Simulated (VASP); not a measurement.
# HCl (Cm) in VASP: a series of runs, part 2 of 2

VASP 6.6.1. The steps go on from the part before.

## 3. Single point, LDA (atom 2 (Cl) moved by (-0.300, +0.300) A along y and z)

File INCAR:

```
SYSTEM = HCl
  ALGO = Fast
  EDIFF = 1E-6
  ENCUT = 520
  GGA = CA
  ISIF = 2
  ISMEAR = 0
  LASPH = .True.
  LCHARG = .False.
  LREAL = .False.
  LWAVE = .False.
  NBANDS = 11
  NELM = 100
  PREC = Accurate
  SIGMA = 0.05
```

File KPOINTS:

```
k-points
0
Gamma
  8 8 8
  0 0 0
```

File POSCAR:

```
HCl
1.0
   -2.1253690000      2.8741810000      2.1719040000
    2.1253690000     -2.8741810000      2.1719040000
    2.1253690000      2.8741810000     -2.1719040000
H Cl
1 1
Direct
    0.6865240000      0.6865240000      0.0000000000
    0.9983510460      1.0505398260     -0.0521887800
```

Potentials or basis: VASP PAW LDA potentials, release 64 (H, Cl).

On the command line:

```bash
$ cat potpaw_LDA.64/H/POTCAR potpaw_LDA.64/Cl/POTCAR > POTCAR
$ mpirun -np 1 vasp_std > vasp.out
```

OUTCAR:

```text
SYSTEM = HCl
   EDIFF = 1E-6
   ENCUT = 520
   GGA = CA
   ISIF = 2
   ISMEAR = 0
   LASPH = .True.
   LREAL = .False.
   NELM = 100
   PREC = Accurate

 ion  position               nearest neighbor table
   1  0.687  0.687  0.000-   2 1.61
   2  0.998  0.051  0.948-   1 1.61

  LATTYP: Found a body centered orthorhombic cell.
 ALAT       =     4.2507380000
 B/A-ratio  =     1.0218950215
 C/A-ratio  =     1.3523209382

  Lattice vectors:

 A1 = (  -2.1253690000,  -2.8741810000,   2.1719040000)
 A2 = (   2.1253690000,  -2.8741810000,  -2.1719040000)
 A3 = (   2.1253690000,   2.8741810000,   2.1719040000)

Analysis of symmetry for initial positions (statically):
=====================================================================
 Subroutine PRICEL returns:
 Original cell was already a primitive cell.

 Routine SETGRP: Setting up the symmetry group for a
 body centered orthorhombic supercell.

 Subroutine GETGRP returns: Found  2 space group operations
 (whereof  2 operations were pure point group operations)
 out of a pool of  8 trial point group operations.

The static configuration has the point symmetry C_1h.

Analysis of symmetry for dynamics (positions and initial velocities):
=====================================================================
 Subroutine PRICEL returns:
 Original cell was already a primitive cell.

 Routine SETGRP: Setting up the symmetry group for a
 body centered orthorhombic supercell.

 Subroutine GETGRP returns: Found  2 space group operations
 (whereof  2 operations were pure point group operations)
 out of a pool of  8 trial point group operations.

The dynamic configuration has the point symmetry C_1h.

 Subroutine INISYM returns: Found  2 space group operations
 (whereof  2 operations are pure point group operations),
 and found     1 'primitive' translations

----------------------------------------------------------------------------------------

                                     Primitive cell
[... 120 lines left out ...]
   LEPSILON=     F    determine dielectric tensor
   LRPA    =     F    only Hartree local field effects (RPA)
 non-spin polarized calculation
 RMM-DIIS sequential band-by-band and
 Gauss-broadening in eV      SIGMA  =   0.05
  energy-cutoff  :      520.00
  volume of cell :       53.07
 maximum number of plane-waves:      1444
   NGX = 15   NGY = 15   NGZ = 15

 number of electron       8.0000000 magnetization

 Free energy of the ion-electron system (eV)
  ---------------------------------------------------
  ext. energy  EPLUGINS =         0.00000000
  ---------------------------------------------------
  free energy    TOTEN  =        -5.64195454 eV

  energy without entropy =       -5.64195454  energy(sigma->0) =       -5.64195454

 E-fermi :  -3.5849     XC(G=0):  -6.7426

 val. band max:       -3.8115386558   @ k =   0.0000   0.0000   0.0000
 cond. band min:      -1.0014116341   @ k =   0.0000   0.0000   0.0000
 fundamental gap:      2.8101270217
 Fermi energy:        -3.5849449454

 k-point     1 :       0.0000    0.0000    0.0000
  band No.  band energies     occupation
      1     -16.8424      2.00000
      2      -6.4450      2.00000
      3      -3.8324      2.00000
      4      -3.8115      2.00000
      5      -1.0014      0.00000
      6       4.1763      0.00000
      7       7.6801      0.00000
      8       8.3849      0.00000
      9       9.7005      0.00000
     10      10.2661      0.00000
     11      10.6665      0.00000
[... 309 lines left out ...]
 k-point    24 :      -0.0000    0.2500    0.0000
  band No.  band energies     occupation
      1     -16.7244      2.00000
      2      -7.0895      2.00000
      3      -4.1784      2.00000
      4      -4.0300      2.00000
      5       0.5152      0.00000
      6       4.4584      0.00000
      7       6.2667      0.00000
      8       7.6148      0.00000
      9       9.1064      0.00000
     10      10.8832      0.00000
     11      12.6547      0.00000

 [... further k-points ...]

------------------------ aborting loop because EDIFF is reached ----------------------------------------

  FORCE on cell =-STRESS in cart. coord.  units (eV):
  Direction    XX          YY          ZZ          XY          YZ          ZX
  --------------------------------------------------------------------------------------
  -------------------------------------------------------------------------------------
  Total       -0.3478912     -0.6869637     -6.6422384      0.0000000      1.2189564      0.0000000
  in kB      -10.5027967    -20.7393563   -200.5284382      0.0000000     36.8001573      0.0000000
  external PRESSURE =     -77.2568638 kB  Pullay stress =       0.0000000 kB

 VOLUME and BASIS-vectors are now :
 -----------------------------------------------------------------------------
  energy-cutoff  :      520.00
  volume of cell :       53.07
      direct lattice vectors                 reciprocal lattice vectors
    -2.125369000  2.874181000  2.171904000     0.000000000  0.173962600  0.230212753
     2.125369000 -2.874181000  2.171904000     0.235253267  0.000000000  0.230212753
     2.125369000  2.874181000 -2.171904000     0.235253267  0.173962600  0.000000000

 POSITION                                       TOTAL-FORCE (eV/Angst)
 -----------------------------------------------------------------------------------
      0.00000      0.00000      2.98213         0.000000     -0.607044      3.797837
     -0.00000      5.44836      0.21954        -0.000000      0.607044     -3.797837
 -----------------------------------------------------------------------------------
    total drift:                                0.000001      0.000030     -0.000744

  FREE ENERGIE OF THE ION-ELECTRON SYSTEM (eV)
  ---------------------------------------------------
  free  energy   TOTEN  =        -5.6419545366 eV

  energy  without entropy=       -5.6419545366  energy(sigma->0) =       -5.64195454
```

Wall time 55 s (1 thread of Intel Xeon Platinum 8488C (Sapphire Rapids), shared host); peak memory 0.2 GiB.

Results:

| Property | Result |
| --- | --- |
| Free energy | -5.6420 eV |
| Pressure | -7.7 GPa |
| Largest force | 3.846 eV/Å |
| Band gap on the k mesh | 2.81 eV, direct |

Forces in eV/Å, atoms in the order of the input:
```
H    0.000 -0.607  3.798
Cl   0.000  0.607 -3.798
```

Stress tensor (GPa, compression positive):
```
 -1.05   0.00   0.00
  0.00  -2.07   3.68
  0.00   3.68 -20.05
```

Caveat: forces of over 1 eV/Å show positions far from the minimum, so gaps and moduli don't describe the material at rest. A k mesh can miss the band edges.
